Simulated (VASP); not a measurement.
# Sb2Se3 (Antimonselite) with PBEsol + D3(BJ): from relaxation to properties, part 2 of 7

What structure and properties does PBEsol + D3(BJ) give Sb2Se3 (Antimonselite), and how near are they to the measured ones? The start is a cell from a database of measured crystal structures.

VASP 6.6.1, plane waves and PAW; the level of theory is named at each step.

So far. Step 2 (First try): The fault in the input: mixing far too strong (IMIX = 1, AMIX = 1.5 and BMIX = 0.0001). Lower AMIX to 0.4 or under and return to the default mixer.

**3. Relaxing cell and atoms (PBEsol + D3(BJ)) (continued)**

Level of this step: PBEsol with D3(BJ); plane waves and PAW (Sb, Se) (VASP).

From OUTCAR (step 3):

```text
ion  position               nearest neighbor table
   1  0.031  0.250  0.328-  17 2.66  13 2.66  13 2.66  10 3.22  10 3.22  14 3.26
   2  0.969  0.750  0.672-  18 2.66  14 2.66  14 2.66   9 3.22   9 3.22  13 3.26
   3  0.469  0.750  0.828-  19 2.66  15 2.66  15 2.66  12 3.22  12 3.22  16 3.26
   4  0.531  0.250  0.172-  20 2.66  16 2.66  16 2.66  11 3.22  11 3.22  15 3.26
   5  0.148  0.750  0.040-  10 2.58  17 2.78  17 2.78   9 2.98   9 2.98
   6  0.852  0.250  0.960-   9 2.58  18 2.78  18 2.78  10 2.98  10 2.98
   7  0.352  0.250  0.540-  12 2.58  19 2.78  19 2.78  11 2.98  11 2.98
   8  0.648  0.750  0.460-  11 2.58  20 2.78  20 2.78  12 2.98  12 2.98
   9  0.053  0.250  0.873-   6 2.58   5 2.98   5 2.98   2 3.22   2 3.22
  10  0.947  0.750  0.127-   5 2.58   6 2.98   6 2.98   1 3.22   1 3.22
  11  0.447  0.750  0.373-   8 2.58   7 2.98   7 2.98   4 3.22   4 3.22
  12  0.553  0.250  0.627-   7 2.58   8 2.98   8 2.98   3 3.22   3 3.22
  13  0.130  0.750  0.443-   1 2.66   1 2.66   2 3.26
  14  0.870  0.250  0.557-   2 2.66   2 2.66   1 3.26
  15  0.370  0.250  0.943-   3 2.66   3 2.66   4 3.26
  16  0.630  0.750  0.057-   4 2.66   4 2.66   3 3.26
  17  0.213  0.250  0.194-   1 2.66   5 2.78   5 2.78
  18  0.787  0.750  0.806-   2 2.66   6 2.78   6 2.78
  19  0.287  0.750  0.694-   3 2.66   7 2.78   7 2.78
  20  0.713  0.250  0.306-   4 2.66   8 2.78   8 2.78

  LATTYP: Found a simple orthorhombic cell.
 ALAT       =     3.9620000000
 B/A-ratio  =     2.9328621908
 C/A-ratio  =     2.9707218576

 Subroutine GETGRP returns: Found  8 space group operations
 (whereof  2 operations were pure point group operations)

The static configuration has the point symmetry S_2 .
 The point group associated with its full space group is D_2h.

 Found     16 irreducible k-points:

   k-points           NKPTS =     16   k-points in BZ     NKDIM =     16   number of bands    NBANDS=     76

   dimension x,y,z NGX =    80 NGY =   28 NGZ =   80
   dimension x,y,z NGXF=   160 NGYF=   56 NGZF=  160

   ENCUT  =  400.0 eV  29.40 Ry    5.42 a.u.  19.19  6.46 18.95*2*pi/ulx,y,z

   NELECT =     112.0000    total number of electrons

 k-points in reciprocal lattice and weights: Automatic mesh
   0.00000000  0.00000000  0.00000000       0.042
   0.50000000  0.00000000  0.00000000       0.042
   0.00000000  0.16666667  0.00000000       0.083
   0.50000000  0.16666667  0.00000000       0.083
   0.00000000  0.33333333  0.00000000       0.083
   0.50000000  0.33333333  0.00000000       0.083
   0.00000000  0.50000000  0.00000000       0.042
   0.50000000  0.50000000  0.00000000       0.042
   0.00000000  0.00000000  0.50000000       0.042
[...]
0.00000000  0.50000000  0.50000000       0.042
   0.50000000  0.50000000  0.50000000       0.042

 Edisp (eV)   -7.92493

 average (electrostatic) potential at core
       1 -87.1474       2 -87.1474       3 -87.1474       4 -87.1474       5 -87.1432
       6 -87.1432       7 -87.1432       8 -87.1432       9 -52.2878      10 -52.2878
      11 -52.2878      12 -52.2878      13 -52.2201      14 -52.2201      15 -52.2201
      16 -52.2201      17 -52.2952      18 -52.2952      19 -52.2952      20 -52.2952

 E-fermi :   5.8868

 k-point     1 :       0.0000    0.0000    0.0000
  band No.  band energies     occupation
    ...
     52       5.0431      2.00000
     53       5.1219      2.00000
     54       5.4685      2.00000
     55       5.6200      2.00000
     56       5.6482      2.00000
     57       6.4463      0.00000
     58       6.8770      0.00000
     59       6.9772      0.00000
     60       7.2201      0.00000
     61       7.2947      0.00000
    ...

 k-point     2 :       0.5000    0.0000    0.0000
  band No.  band energies     occupation
    ...
     52       5.0146      2.00000
     53       5.4423      2.00000
     54       5.4423      2.00000
     55       5.6354      2.00000
     56       5.6354      2.00000
     57       6.7099      0.00000
     58       6.7099      0.00000
     59       6.8937      0.00000
     60       6.8937      0.00000
     61       7.4846      0.00000
    ...

 k-point     3 :       0.0000    0.1667    0.0000
  band No.  band energies     occupation
    ...
     52       5.0160      2.00000
     53       5.0728      2.00000
     54       5.3073      2.00000
     55       5.4725      2.00000
     56       5.5474      2.00000
     57       6.5130      0.00000
     58       6.5766      0.00000
     59       7.2465      0.00000
     60       7.2857      0.00000
     61       7.6455      0.00000
    ...

 Edisp (eV)   -7.92536

  Total      -0.05037    -0.02674    -0.03712     0.00000     0.00000     0.00000
  in kB      -0.16396    -0.08704    -0.12083     0.00000     0.00000     0.00000
  external pressure =       -0.12 kB  Pullay stress =        0.00 kB

  energy-cutoff  :      400.00
  volume of cell :      492.15
      direct lattice vectors                 reciprocal lattice vectors
    11.286572886  0.000000000  0.000000000     0.088600854  0.000000000  0.000000000
     0.000000000  3.934548967 -0.000000000     0.000000000  0.254158738 -0.000000000
     0.000000000  0.000000000 11.082594547     0.000000000  0.000000000  0.090231579

 POSITION                                       TOTAL-FORCE (eV/Angst)
 -----------------------------------------------------------------------------------
      0.12233      0.98364      3.64128        -0.000564      0.000000      0.006769
     11.16425      2.95091      7.44131         0.000564     -0.000000     -0.006769
      5.52096      2.95091      9.18258         0.000564      0.000000      0.006769
      5.76561      0.98364      1.90001        -0.000564     -0.000000     -0.006769
      1.78351      2.95091      0.43977        -0.007513      0.000000      0.002259
      9.50306      0.98364     10.64282         0.007513     -0.000000     -0.002259
      3.85977      0.98364      5.98107         0.007513      0.000000      0.002259
      7.42680      2.95091      5.10153        -0.007513     -0.000000     -0.002259
      0.64973      0.98364      9.60338        -0.005517      0.000000      0.000406
     10.63684      2.95091      1.47921         0.005517     -0.000000     -0.000406
      4.99355      2.95091      4.06208         0.005517      0.000000      0.000406
      6.29302      0.98364      7.02051        -0.005517     -0.000000     -0.000406
      1.46720      2.95091      4.93436         0.003820     -0.000000     -0.002939
      9.81937      0.98364      6.14823        -0.003820      0.000000      0.002939
      4.17609      0.98364     10.47566        -0.003820     -0.000000     -0.002939
      7.11048      2.95091      0.60693         0.003820      0.000000      0.002939
      2.48445      0.98364      2.24680        -0.002350      0.000000      0.000052
      8.80212      2.95091      8.83580         0.002350     -0.000000     -0.000052
      3.15884      2.95091      7.78810         0.002350      0.000000      0.000052
      8.12774      0.98364      3.29450        -0.002350     -0.000000     -0.000052
 -----------------------------------------------------------------------------------
    total drift:                               -0.000000     -0.000000     -0.000000

  FREE ENERGIE OF THE ION-ELECTRON SYSTEM (eV)
  ---------------------------------------------------
  free  energy   TOTEN  =       -95.4970515446 eV

  energy  without entropy=      -95.4970515446  energy(sigma->0) =      -95.49705154

 reached required accuracy - stopping structural energy minimisation

 total charge
# of ion       s       p       d       tot
------------------------------------------
    1        1.305   0.929   0.067   2.301
    2        1.305   0.929   0.067   2.301
    3        1.305   0.929   0.067   2.301
    4        1.305   0.929   0.067   2.301
    5        1.294   0.945   0.065   2.304
    6        1.294   0.945   0.065   2.304
    7        1.294   0.945   0.065   2.304
    8        1.294   0.945   0.065   2.304
    9        1.487   2.283   0.035   3.805
   10        1.487   2.283   0.035   3.805
   11        1.487   2.283   0.035   3.805
   12        1.487   2.283   0.035   3.805
   13        1.489   2.288   0.034   3.811
   14        1.489   2.288   0.034   3.811
   15        1.489   2.288   0.034   3.811
   16        1.489   2.288   0.034   3.811
   17        1.491   2.275   0.035   3.801
   18        1.491   2.275   0.035   3.801
   19        1.491   2.275   0.035   3.801
   20        1.491   2.275   0.035   3.801
--------------------------------------------------
tot         28.264  34.881   0.943  64.088

[... 3 further parts left out ...]
```

CONTCAR:

```
Sb2Se3
   1.00000000000000
    11.2865728857036025    0.0000000000000000    0.0000000000000000
     0.0000000000000000    3.9345489666497757   -0.0000000000000000
     0.0000000000000000    0.0000000000000000   11.0825945471021790
  Sb              Se
     8    12
Direct
     0.0108381038853091    0.2500000000000000    0.3285587883752968
     0.9891618961146910    0.7500000000000000    0.6714412116247029
     0.4891618961146910    0.7500000000000000    0.8285587883752971
     0.5108381038853090    0.2500000000000000    0.1714412116247031
     0.1580206535498569    0.7500000000000000    0.0396812602329579
     0.8419793464501427    0.2500000000000000    0.9603187397670419
     0.3419793464501430    0.2500000000000000    0.5396812602329581
     0.6580206535498573    0.7500000000000000    0.4603187397670421
     0.0575669965517051    0.2500000000000000    0.8665282758043782
     0.9424330034482945    0.7500000000000000    0.1334717241956216
     0.4424330034482949    0.7500000000000000    0.3665282758043781
     0.5575669965517055    0.2500000000000000    0.6334717241956218
     0.1299950235365948    0.7500000000000000    0.4452353565949314
     0.8700049764634052    0.2500000000000000    0.5547646434050685
     0.3700049764634054    0.2500000000000000    0.9452353565949315
     0.6299950235365948    0.7500000000000000    0.0547646434050686
     0.2201244389767528    0.2500000000000000    0.2027321866214087
     0.7798755610232470    0.7500000000000000    0.7972678133785912
     0.2798755610232472    0.7500000000000000    0.7027321866214088
     0.7201244389767530    0.2500000000000000    0.2972678133785914
```

The gap is read on the k-mesh alone, so it is an upper bound where the band edges lie off the mesh. The PAW data sets were made with PBE, which is usual practice but a small mismatch for other functionals. After so large a change of volume the plane waves of the start cell no longer fit, so the final stress carries a basis-set error. The run keeps the 8 symmetry operations of its start, so it cannot find a distortion of lower symmetry.

Relaxation path (22 of 27):

| step | energy less that of the first step (eV) | largest force (eV/Å) | pressure (GPa) | volume (Å³) |
| --- | --- | --- | --- | --- |
| 1 | 0.0000 | 0.3996 | -1.58 | 541.87 |
| 2 | -0.2272 | 0.5191 | 0.17 | 521.17 |
| 3 | -0.2578 | 0.5872 | 1.26 | 510.40 |
| 5 | -0.4857 | 0.2966 | 0.06 | 499.63 |
| 6 | -0.4879 | 0.2817 | 0.14 | 500.57 |
| 7 | -0.5296 | 0.1937 | -0.08 | 501.07 |
| 8 | -0.5632 | 0.1890 | -0.50 | 502.13 |
| 10 | -0.5874 | 0.1732 | 0.30 | 496.12 |
| 11 | -0.6015 | 0.1396 | 0.00 | 497.04 |
| 12 | -0.6027 | 0.1390 | -0.12 | 497.41 |
| 13 | -0.6114 | 0.1058 | -0.07 | 496.47 |
| 15 | -0.6288 | 0.0721 | -0.04 | 494.17 |
| 16 | -0.6335 | 0.0607 | -0.19 | 494.13 |
| 17 | -0.6333 | 0.0950 | 0.40 | 490.14 |
| 18 | -0.6359 | 0.0613 | 0.10 | 492.17 |
| 20 | -0.6382 | 0.0607 | -0.02 | 492.60 |
| 21 | -0.6401 | 0.0321 | -0.02 | 492.43 |
| 22 | -0.6402 | 0.0394 | -0.02 | 492.39 |
| 23 | -0.6411 | 0.0274 | 0.03 | 491.99 |
| 25 | -0.6411 | 0.0310 | -0.16 | 492.95 |
| 26 | -0.6416 | 0.0147 | -0.03 | 492.18 |
| 27 | -0.6418 | 0.0078 | -0.01 | 492.15 |

| conventional cell, symmetrised | before | after | change |
| --- | --- | --- | --- |
| a (Å) | 11.770 | 11.287 | -4.1 % |
| b (Å) | 3.962 | 3.935 | -0.7 % |
| c (Å) | 11.620 | 11.083 | -4.6 % |
| volume (Å³/atom) | 27.09 | 24.61 | -9.2 % |

The atoms that moved most (Å, as changes of fractional coordinates times the final cell):

| atom | dx | dy | dz | length |
| --- | --- | --- | --- | --- |
| Sb4 | -0.222 | 0.000 | -0.006 | 0.222 |
| Sb2 | 0.222 | 0.000 | -0.006 | 0.222 |
| Sb3 | 0.222 | 0.000 | 0.006 | 0.222 |
| Sb1 | -0.222 | 0.000 | 0.006 | 0.222 |
| Se20 | 0.078 | 0.000 | -0.102 | 0.129 |
| Se18 | -0.078 | 0.000 | -0.102 | 0.129 |
| Se17 | 0.078 | 0.000 | 0.102 | 0.129 |
| Se19 | -0.078 | 0.000 | 0.102 | 0.129 |

Final coordinates:

```xyz
20
Lattice="11.2866 0.0000 0.0000 0.0000 3.9345 0.0000 0.0000 0.0000 11.0826" Properties=species:S:1:pos:R:3 pbc="T T T"
Sb    0.1223    0.9836    3.6413
Sb   11.1642    2.9509    7.4413
Sb    5.5210    2.9509    9.1826
Sb    5.7656    0.9836    1.9000
Sb    1.7835    2.9509    0.4398
Sb    9.5031    0.9836   10.6428
Sb    3.8598    0.9836    5.9811
Sb    7.4268    2.9509    5.1015
Se    0.6497    0.9836    9.6034
Se   10.6368    2.9509    1.4792
Se    4.9936    2.9509    4.0621
Se    6.2930    0.9836    7.0205
Se    1.4672    2.9509    4.9344
Se    9.8194    0.9836    6.1482
Se    4.1761    0.9836   10.4757
Se    7.1105    2.9509    0.6069
Se    2.4845    0.9836    2.2468
Se    8.8021    2.9509    8.8358
Se    3.1588    2.9509    7.7881
Se    8.1277    0.9836    3.2945
```

Numbers from this step:

| Quantity | Value |
| --- | --- |
| electrons | 112 |
| bands | 76 |
| irreducible k-points | 16 |
| symmetry operations | 8 |
| free energy (TOTEN) | -95.4971 eV |
| Fermi energy | 5.887 eV |
| pressure | -0.01239 GPa |
| metallic | no |
| valence top at k | 0, 0, 0 |
| conduction bottom at k | 0, 0, 0 |
| least direct gap at k | 0, 0, 0 |
| SCF cycles over all ionic steps | 192 |
| gap on the k-mesh | 0.7981 eV |
| least direct gap on the k-mesh | 0.7981 eV |

It ends with a largest force of 0.008 eV/Å and a pressure of -0.01 GPa. The volume lies -9.2 % from that of the database's start, which holds the thermal and zero-point expansion of its experiment.

Wall times in the study that this comes from, which may hold more runs than are used here (VASP, Sb2Se3, 20 atoms, cutoff 400 eV), all on 8 MPI ranks of AMD EPYC 7R43 (Zen 3), shared host:

| run | level | k-mesh | runs | wall time |
| --- | --- | --- | --- | --- |
| cell relaxation | PBEsol+D3(BJ) | 2×6×2 | 2 | 59 s to 14 min each |
| SCF | PBEsol+D3(BJ) | 2×6×2 | 1 | 64 s |
| SCF and bands | PBEsol+D3(BJ) | 2×6×2 | 1 | 7.1 min |
| SCF and DOS | PBEsol+D3(BJ) | 3×8×3 | 1 | 2.1 min |
| SCF and optical response | PBEsol+D3(BJ) | 3×8×3 | 1 | 5 min |
| SCF and bands | TB-mBJ | 2×6×2 | 1 | 9.5 min |

(Part 2 of 7 ends here.)

[Lines on the potential files, build, host, timing and source positions are cut from VASP's logs without a mark.]

[Logs are printed without paths, hosts, clocks, repeated set-up lines and the standing remarks that a program may print on its own settings, such as how far it seeks lower states.]

[Hosts, paths, dates, database ids (printed as entryN), source tags and the programs' standing remarks are cut or masked in the printed files.]

[A measured line is paired with the nearest computed mode of its activity, which favours agreement.]

[In band tables of VASP the shares of atoms and orbitals are scaled to a sum of 1 inside the atoms' spheres.]
